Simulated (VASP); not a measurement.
# A VASP study of FeGe (PBE + U): structure first, properties next, part 4 of 5

How well does PBE + U reproduce what experiment finds for FeGe? The cell is relaxed first, and properties follow on it. The start is a cell from a database of measured crystal structures.

VASP 6.6.1; PBE, DFT+U (Fe d 5 eV), spin-polarised from a ferromagnetic start; plane waves and PAW (Fe, Ge_d).

Still holding for the runs below: The magnetic state follows from one typed start and may not be the lowest. The k-mesh is coarse for a metal. A U on the itinerant d states of such a compound is hard to justify; it moves the bands at the Fermi level and favours large moments.

So far. Step 2 (Full relaxation (PBE + U)): It ends with a largest force of 0.007 eV/Å and a pressure of -0.07 GPa. The volume lies +22.9 % from that of the database's start. That is far more than a functional's usual error.

The database entry behind the starting cell differs from later determinations by our own check (about 0.2 % short), so it need not match the best structure at ambient conditions.

## 3. Second relaxation (continued)

Parts of OUTCAR (step 3):

```text
  LATTYP: Found a simple cubic cell.
 ALAT       =     5.0229390652

 Found     11 irreducible k-points:

   dimension x,y,z NGX =    36 NGY =   36 NGZ =   36
   dimension x,y,z NGXF=    72 NGYF=   72 NGZF=   72

   ENCUT  =  410.0 eV  30.13 Ry    5.49 a.u.   8.29  8.29  8.29*2*pi/ulx,y,z

   NELECT =      88.0000    total number of electrons

atom =   1  type =  1  l = 2

 onsite density matrix

spin component  1

  0.9394 -0.0010  0.0008 -0.0010  0.0056
 -0.0010  0.9394 -0.0052 -0.0010 -0.0021
  0.0008 -0.0052  0.9233  0.0044 -0.0000
 -0.0010 -0.0010  0.0044  0.9394 -0.0035
  0.0056 -0.0021 -0.0000 -0.0035  0.9233

spin component  2

  0.1203 -0.0410 -0.0418 -0.0410 -0.2158
 -0.0410  0.1203  0.2078 -0.0410  0.0717
 -0.0418  0.2078  0.6483 -0.1660  0.0000
 -0.0410 -0.0410 -0.1660  0.1203  0.1441
 -0.2158  0.0717  0.0000  0.1441  0.6483

 occupancies and eigenvectors

  o =  0.0383  v =  0.0000  0.0000  0.0000  0.0000  0.0000  0.5774  0.5774  0.0000  0.5774  0.0000      0.0000  0.0000  0.0000  0.0000  0.0000  0.0000  0.0000  0.0000  0.0000  0.0000
  o =  0.0418  v =  0.0000  0.0000  0.0000  0.0000  0.0000  0.7430 -0.4318  0.1139 -0.3112  0.3894      0.0000  0.0000  0.0000  0.0000  0.0000  0.0000  0.0000  0.0000  0.0000  0.0000
  o =  0.0418  v =  0.0000  0.0000  0.0000  0.0000  0.0000 -0.0696 -0.6086  0.3894  0.6783 -0.1139      0.0000  0.0000  0.0000  0.0000  0.0000  0.0000  0.0000  0.0000  0.0000  0.0000
  o =  0.7679  v =  0.0000  0.0000  0.0000  0.0000  0.0000 -0.0721  0.3161  0.9136 -0.2440  0.0258      0.0000  0.0000  0.0000  0.0000  0.0000  0.0000  0.0000  0.0000  0.0000  0.0000
  o =  0.7679  v =  0.0000  0.0000  0.0000  0.0000  0.0000 -0.3233  0.0992 -0.0258  0.2241  0.9136      0.0000  0.0000  0.0000  0.0000  0.0000  0.0000  0.0000  0.0000  0.0000  0.0000
  o =  0.9209  v = -0.1139  0.2713  0.9039 -0.1574  0.2676  0.0000  0.0000  0.0000  0.0000  0.0000      0.0000  0.0000  0.0000  0.0000  0.0000  0.0000  0.0000  0.0000  0.0000  0.0000
  o =  0.9209  v =  0.2475 -0.0251  0.2676 -0.2224 -0.9039  0.0000  0.0000  0.0000  0.0000  0.0000      0.0000  0.0000  0.0000  0.0000  0.0000  0.0000  0.0000  0.0000  0.0000  0.0000
  o =  0.9375  v =  0.5774  0.5774  0.0000  0.5774  0.0000  0.0000  0.0000  0.0000  0.0000  0.0000      0.0000  0.0000  0.0000  0.0000  0.0000  0.0000  0.0000  0.0000  0.0000  0.0000
  o =  0.9428  v =  0.0495  0.6405 -0.3265 -0.6899  0.0688  0.0000  0.0000  0.0000  0.0000  0.0000      0.0000  0.0000  0.0000  0.0000  0.0000  0.0000  0.0000  0.0000  0.0000  0.0000
  o =  0.9428  v =  0.7681 -0.4269  0.0688 -0.3412  0.3265  0.0000  0.0000  0.0000  0.0000  0.0000      0.0000  0.0000  0.0000  0.0000  0.0000  0.0000  0.0000  0.0000  0.0000  0.0000

atom =   2  type =  1  l = 2

 onsite density matrix

spin component  1

  0.9394  0.0010  0.0008  0.0010  0.0056
  0.0010  0.9394  0.0052 -0.0010  0.0021
  0.0008  0.0052  0.9233 -0.0044  0.0000
  0.0010 -0.0010 -0.0044  0.9394  0.0035
  0.0056  0.0021  0.0000  0.0035  0.9233

spin component  2

  0.1203  0.0410 -0.0418  0.0410 -0.2158
  0.0410  0.1203 -0.2078 -0.0410 -0.0717
 -0.0418 -0.2078  0.6483  0.1660 -0.0000
  0.0410 -0.0410  0.1660  0.1203 -0.1441
 -0.2158 -0.0717 -0.0000 -0.1441  0.6483

 occupancies and eigenvectors

  o =  0.0383  v =  0.0000  0.0000  0.0000  0.0000  0.0000  0.5774 -0.5774  0.0000 -0.5774 -0.0000      0.0000  0.0000  0.0000  0.0000  0.0000  0.0000  0.0000  0.0000  0.0000  0.0000
  o =  0.0418  v =  0.0000  0.0000  0.0000  0.0000  0.0000  0.4996 -0.2303 -0.2443  0.7299  0.3239      0.0000  0.0000  0.0000  0.0000  0.0000  0.0000  0.0000  0.0000  0.0000  0.0000
  o =  0.0418  v =  0.0000  0.0000  0.0000  0.0000  0.0000 -0.5544 -0.7098 -0.3239  0.1555 -0.2443      0.0000  0.0000  0.0000  0.0000  0.0000  0.0000  0.0000  0.0000  0.0000  0.0000
  o =  0.7679  v =  0.0000  0.0000  0.0000  0.0000  0.0000 -0.3185 -0.2382  0.4138 -0.0804  0.8150      0.0000  0.0000  0.0000  0.0000  0.0000  0.0000  0.0000  0.0000  0.0000  0.0000
  o =  0.7679  v =  0.0000  0.0000  0.0000  0.0000  0.0000  0.0911 -0.2303  0.8150  0.3214 -0.4138      0.0000  0.0000  0.0000  0.0000  0.0000  0.0000  0.0000  0.0000  0.0000  0.0000
  o =  0.9209  v = -0.1522 -0.2718  0.8492  0.1197  0.4093  0.0000  0.0000  0.0000  0.0000  0.0000      0.0000  0.0000  0.0000  0.0000  0.0000  0.0000  0.0000  0.0000  0.0000  0.0000
  o =  0.9209  v = -0.2260  0.0188 -0.4093 -0.2448  0.8492  0.0000  0.0000  0.0000  0.0000  0.0000      0.0000  0.0000  0.0000  0.0000  0.0000  0.0000  0.0000  0.0000  0.0000  0.0000
  o =  0.9375  v = -0.5774  0.5774  0.0000  0.5774 -0.0000  0.0000  0.0000  0.0000  0.0000  0.0000      0.0000  0.0000  0.0000  0.0000  0.0000  0.0000  0.0000  0.0000  0.0000  0.0000
  o =  0.9428  v =  0.4156 -0.3533 -0.2522  0.7689  0.2185  0.0000  0.0000  0.0000  0.0000  0.0000      0.0000  0.0000  0.0000  0.0000  0.0000  0.0000  0.0000  0.0000  0.0000  0.0000
  o =  0.9428  v =  0.6479  0.6838  0.2185 -0.0360  0.2522  0.0000  0.0000  0.0000  0.0000  0.0000      0.0000  0.0000  0.0000  0.0000  0.0000  0.0000  0.0000  0.0000  0.0000  0.0000

atom =   3  type =  1  l = 2

 onsite density matrix

spin component  1

  0.9394  0.0010 -0.0008 -0.0010 -0.0056
  0.0010  0.9394 -0.0052  0.0010 -0.0021
 -0.0008 -0.0052  0.9233 -0.0044  0.0000
 -0.0010  0.0010 -0.0044  0.9394  0.0035
 -0.0056 -0.0021  0.0000  0.0035  0.9233

[...]
o =  0.0418  v =  0.0000  0.0000  0.0000  0.0000  0.0000 -0.0833  0.6839  0.4045  0.6006 -0.0322      0.0000  0.0000  0.0000  0.0000  0.0000  0.0000  0.0000  0.0000  0.0000  0.0000
  o =  0.7679  v =  0.0000  0.0000  0.0000  0.0000  0.0000 -0.0548  0.3103 -0.9137  0.2555  0.0229      0.0000  0.0000  0.0000  0.0000  0.0000  0.0000  0.0000  0.0000  0.0000  0.0000
  o =  0.7679  v =  0.0000  0.0000  0.0000  0.0000  0.0000 -0.3267  0.1159 -0.0229 -0.2108 -0.9137      0.0000  0.0000  0.0000  0.0000  0.0000  0.0000  0.0000  0.0000  0.0000  0.0000
  o =  0.9209  v = -0.2687  0.0955  0.0208 -0.1732 -0.9424  0.0000  0.0000  0.0000  0.0000  0.0000      0.0000  0.0000  0.0000  0.0000  0.0000  0.0000  0.0000  0.0000  0.0000  0.0000
  o =  0.9209  v = -0.0449  0.2552 -0.9424  0.2103 -0.0208  0.0000  0.0000  0.0000  0.0000  0.0000      0.0000  0.0000  0.0000  0.0000  0.0000  0.0000  0.0000  0.0000  0.0000  0.0000
  o =  0.9375  v = -0.5774 -0.5774  0.0000  0.5774  0.0000  0.0000  0.0000  0.0000  0.0000  0.0000      0.0000  0.0000  0.0000  0.0000  0.0000  0.0000  0.0000  0.0000  0.0000  0.0000
  o =  0.9428  v = -0.1318  0.7226  0.3336  0.5908  0.0096  0.0000  0.0000  0.0000  0.0000  0.0000      0.0000  0.0000  0.0000  0.0000  0.0000  0.0000  0.0000  0.0000  0.0000  0.0000
  o =  0.9428  v = -0.7583  0.2650 -0.0096 -0.4933  0.3336  0.0000  0.0000  0.0000  0.0000  0.0000      0.0000  0.0000  0.0000  0.0000  0.0000  0.0000  0.0000  0.0000  0.0000  0.0000

 E-fermi :   6.0343

 spin component 1
 k-point     1 :       0.0000    0.0000    0.0000
  band No.  band energies     occupation
    ...
     46       3.3612      1.00000
     47       3.3612      1.00000
     48       5.4126      1.00000
     49       5.4126      1.00000
     50       5.4126      1.00000
     51       6.9112      0.00000
     52       6.9112      0.00000
     53       7.5948      0.00000
     54       7.5948      0.00000
     55       7.5948      0.00000
    ...

 k-point     2 :       0.2000    0.0000    0.0000
  band No.  band energies     occupation
    ...
     47       4.3908      1.00000
     48       4.8046      1.00000
     49       4.8530      1.00000
     50       5.7641      1.00000
     51       5.7858      1.00000
     52       7.2184      0.00000
     53       7.6820      0.00000
     54       7.7535      0.00000
     55       8.0725      0.00000
     56       9.3692      0.00000
    ...

 k-point     3 :       0.4000    0.0000    0.0000
  band No.  band energies     occupation
    ...
     46       3.1925      1.00000
     47       4.1555      1.00000
     48       4.5311      1.00000
     49       4.6502      1.00000
     50       4.9643      1.00000
     51       6.7438      0.00000
     52       7.5993      0.00000
     53       8.1841      0.00000
     54       8.1850      0.00000
     55       8.5207      0.00000
    ...

 k-point     4 :       0.2000    0.2000    0.0000
  band No.  band energies     occupation
    ...
     46       3.5523      1.00000
     47       4.2577      1.00000
     48       4.5327      1.00000
     49       5.1185      1.00000
     50       5.8649      1.00000
     51       6.0635      0.20430
     52       6.4842      0.00000
     53       7.6981      0.00000
     54       7.8119      0.00000
     55       8.6052      0.00000
    ...

  Total       -0.0735874     -0.0735874     -0.0735874     -0.0000000     -0.0000000      0.0000000
  in kB       -0.8992743     -0.8992743     -0.8992743     -0.0000000     -0.0000000      0.0000000
  external PRESSURE =      -0.8992743 kB  Pullay stress =       0.0000000 kB

  energy-cutoff  :      410.00
  volume of cell :      131.11
      direct lattice vectors                 reciprocal lattice vectors
     5.080119666 -0.000000000 -0.000000000     0.196845757 -0.000000000  0.000000000
     0.000000000  5.080119666 -0.000000000     0.000000000  0.196845757  0.000000000
    -0.000000000 -0.000000000  5.080119666     0.000000000  0.000000000  0.196845757

 POSITION                                       TOTAL-FORCE (eV/Angst)
 -----------------------------------------------------------------------------------
      0.82221      0.82221      0.82221         0.003051      0.003051      0.003051
      1.71785      4.25791      3.36227        -0.003051     -0.003051      0.003051
      3.36227      1.71785      4.25791         0.003051     -0.003051     -0.003051
      4.25791      3.36227      1.71785        -0.003051      0.003051     -0.003051
      4.30525      4.30525      4.30525         0.003007      0.003007      0.003007
      3.31493      0.77487      1.76519        -0.003007     -0.003007      0.003007
      1.76519      3.31493      0.77487         0.003007     -0.003007     -0.003007
      0.77487      1.76519      3.31493        -0.003007      0.003007     -0.003007
 -----------------------------------------------------------------------------------
    total drift:                               -0.000000      0.000000     -0.000000

  FREE ENERGIE OF THE ION-ELECTRON SYSTEM (eV)
  ---------------------------------------------------
  free  energy   TOTEN  =       -36.5889222641 eV

  energy  without entropy=      -36.5848593727  energy(sigma->0) =      -36.58689082

 total charge
# of ion       s       p       d       tot
------------------------------------------
    1        0.341   0.325   6.299   6.966
    2        0.341   0.325   6.299   6.966
    3        0.341   0.325   6.299   6.966
    4        0.341   0.325   6.299   6.966
    5        1.214   1.049  10.024  12.287
    6        1.214   1.049  10.024  12.287
    7        1.214   1.049  10.024  12.287
    8        1.214   1.049  10.024  12.287
--------------------------------------------------
tot          6.220   5.498  65.294  77.012

 magnetization (x)
# of ion       s       p       d       tot
------------------------------------------
    1        0.028   0.009   3.002   3.039
    2        0.028   0.009   3.002   3.039
    3        0.028   0.009   3.002   3.039
    4        0.028   0.009   3.002   3.039
    5        0.015  -0.070  -0.003  -0.057
    6        0.015  -0.070  -0.003  -0.057
    7        0.015  -0.070  -0.003  -0.057
    8        0.015  -0.070  -0.003  -0.057
--------------------------------------------------
tot          0.172  -0.242  11.999  11.928

[... 5 parts as in an earlier step ...]

[... 10 further parts left out ...]
```

The steps of the relaxation (22 of 47):

```csv
step,energy less that of the first step (eV),largest force (eV/Å),pressure (GPa),volume (Å³)
1,0.0000,0.3667,-0.79,126.73
3,-0.0088,0.4519,1.14,126.11
5,-0.0189,0.3911,1.36,125.58
8,-0.0224,0.3702,1.45,125.34
10,-0.2552,0.5719,-1.53,135.02
12,-0.3396,0.4225,-3.14,136.69
14,-0.4830,0.0772,-2.56,136.46
16,-0.5270,0.1062,-0.40,132.17
19,-0.5317,0.0565,-0.17,131.38
21,-0.5318,0.0628,-0.04,131.05
23,-0.5316,0.0753,-0.19,131.20
25,-0.5330,0.0621,0.23,130.52
27,-0.5331,0.0296,0.18,130.82
29,-0.5330,0.0306,0.24,130.71
32,-0.5335,0.0163,-0.09,131.27
34,-0.5334,0.0264,-0.01,131.18
36,-0.5334,0.0266,-0.01,131.19
38,-0.5338,0.0101,-0.03,131.16
40,-0.5336,0.0365,-0.21,131.16
43,-0.5337,0.0137,0.04,130.94
45,-0.5338,0.0107,-0.03,130.96
47,-0.5343,0.0053,-0.09,131.11
```

```csv
"conventional cell, symmetrised",before,after,change
a (Å),5.023,5.080,+1.1 %
b (Å),5.023,5.080,+1.1 %
c (Å),5.023,5.080,+1.1 %
volume (Å³/atom),15.84,16.39,+3.5 %
```

The atoms that moved most (Å, as changes of fractional coordinates times the final cell):

```csv
atom,dx,dy,dz,length
Fe2,-0.117,-0.117,0.117,0.202
Fe3,0.117,-0.117,-0.117,0.202
Fe4,-0.117,0.117,-0.117,0.202
Fe1,0.117,0.117,0.117,0.202
Ge5,-0.009,-0.009,-0.009,0.015
Ge6,0.009,0.009,-0.009,0.015
Ge7,-0.009,0.009,0.009,0.015
Ge8,0.009,-0.009,0.009,0.015
```

Final coordinates:

```xyz
8
Lattice="5.0801 0.0000 0.0000 0.0000 5.0801 0.0000 0.0000 0.0000 5.0801" Properties=species:S:1:pos:R:3 pbc="T T T"
Fe    0.8222    0.8222    0.8222
Fe    1.7179    4.2579    3.3623
Fe    3.3623    1.7179    4.2579
Fe    4.2579    3.3623    1.7179
Ge    4.3053    4.3053    4.3053
Ge    3.3149    0.7749    1.7652
Ge    1.7652    3.3149    0.7749
Ge    0.7749    1.7652    3.3149
```

This step gave:

* free energy (TOTEN): -36.59 eV
* energy at zero smearing: -36.59 eV
* Fermi energy: 6.034 eV
* pressure: -0.08993 GPa
* moment of the cell, from the last line of the log: 11.87 μB
* SCF cycles over all ionic steps: 1649

Spin moment in the PAW sphere by atom:

```csv
atom,spin moment in the PAW sphere (μB)
Fe1,3.04
Fe2,3.04
Fe3,3.04
Fe4,3.04
Ge5,-0.06
Ge6,-0.06
Ge7,-0.06
Ge8,-0.06
```

It ends with a largest force of 0.005 eV/Å and a pressure of -0.09 GPa.

Measured cost of the runs behind these results (VASP, cell relaxation, PBE+U, spin-polarised, FeGe, 8 atoms, k-mesh 5×5×5, cutoff 410 eV): 2 runs, 5.9 to 60 min each, on 4 MPI ranks of Intel Xeon Platinum 8488C (Sapphire Rapids), shared host.

(Part 4 of 5 ends here.)

[Lines on the potential files, build, host, timing and source positions are cut from VASP's logs without a mark.]

[Logs are printed without paths, hosts, clocks, repeated set-up lines and the standing remarks that a program may print on its own settings, such as how far it seeks lower states.]

[Hosts, paths, dates, database ids (printed as entryN), source tags and the programs' standing remarks are cut or masked in the printed files.]

[A measured line is paired with the nearest computed mode of its activity, which favours agreement.]

[In band tables of VASP the shares of atoms and orbitals are scaled to a sum of 1 inside the atoms' spheres.]
